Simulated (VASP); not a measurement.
Input of a VASP 6.6.1 run:

File POSCAR:

```
AlRh
1.0
    2.9773224700      0.0000000000      0.0000000000
    0.0000000000      2.9773224700      0.0000000000
    0.0000000000      0.0000000000      2.9773224700
Al Rh
1 1
Direct
    0.0000000000      0.0000000000      0.0000000000
    0.5000000000      0.5000000000      0.5000000000
```

INCAR.step1

```
SYSTEM = AlRh
PREC = Accurate
ENCUT = 550
ISMEAR = 0
SIGMA = 0.05
LREAL = .FALSE.
LASPH = .TRUE.
NELM = 120
NBANDS = 16
GGA = PE
ALGO = Normal
EDIFF = 1E-5
LWAVE = .TRUE.
LCHARG = .FALSE.
GGA_COMPAT = .FALSE.
```

Contents of INCAR.step2:

```
SYSTEM = AlRh
PREC = Accurate
ENCUT = 550
EDIFF = 1E-6
ISMEAR = 0
SIGMA = 0.05
LREAL = .FALSE.
LASPH = .TRUE.
NELM = 120
ALGO = Normal
ISIF = 2
LWAVE = .FALSE.
LCHARG = .TRUE.
METAGGA = R2SCAN
LMIXTAU = .TRUE.
LELF = .TRUE.
LVHAR = .TRUE.
NBANDS = 16
ISTART = 1
GGA_COMPAT = .FALSE.
```

KPOINTS

```
regular mesh
0
G
  12 12 12
  0 0 0
```

Potentials or basis: VASP PAW PBE potentials, release 64 (Al, Rh_pv).

Run with:

```sh
$ cat potpaw_PBE.64/Al/POTCAR potpaw_PBE.64/Rh_pv/POTCAR > POTCAR
$ cp INCAR.step1 INCAR
$ mpirun -np 1 vasp_std > vasp.out
$ cp INCAR.step2 INCAR
$ mpirun -np 1 vasp_std > vasp.out
```

Predict the pressure.

0.1 GPa.

What does it give for the band gap on the k mesh?

Zero (bands 9 and 10 overlap by 3.03 eV).

Caveat: the PAW data sets were made with another functional, which shifts forces and pressure a little.

The r2SCAN single point behind this (2 atoms in its input) took 69 s of wall time on one MPI rank of Intel Xeon 8481C. The host was shared with other jobs.
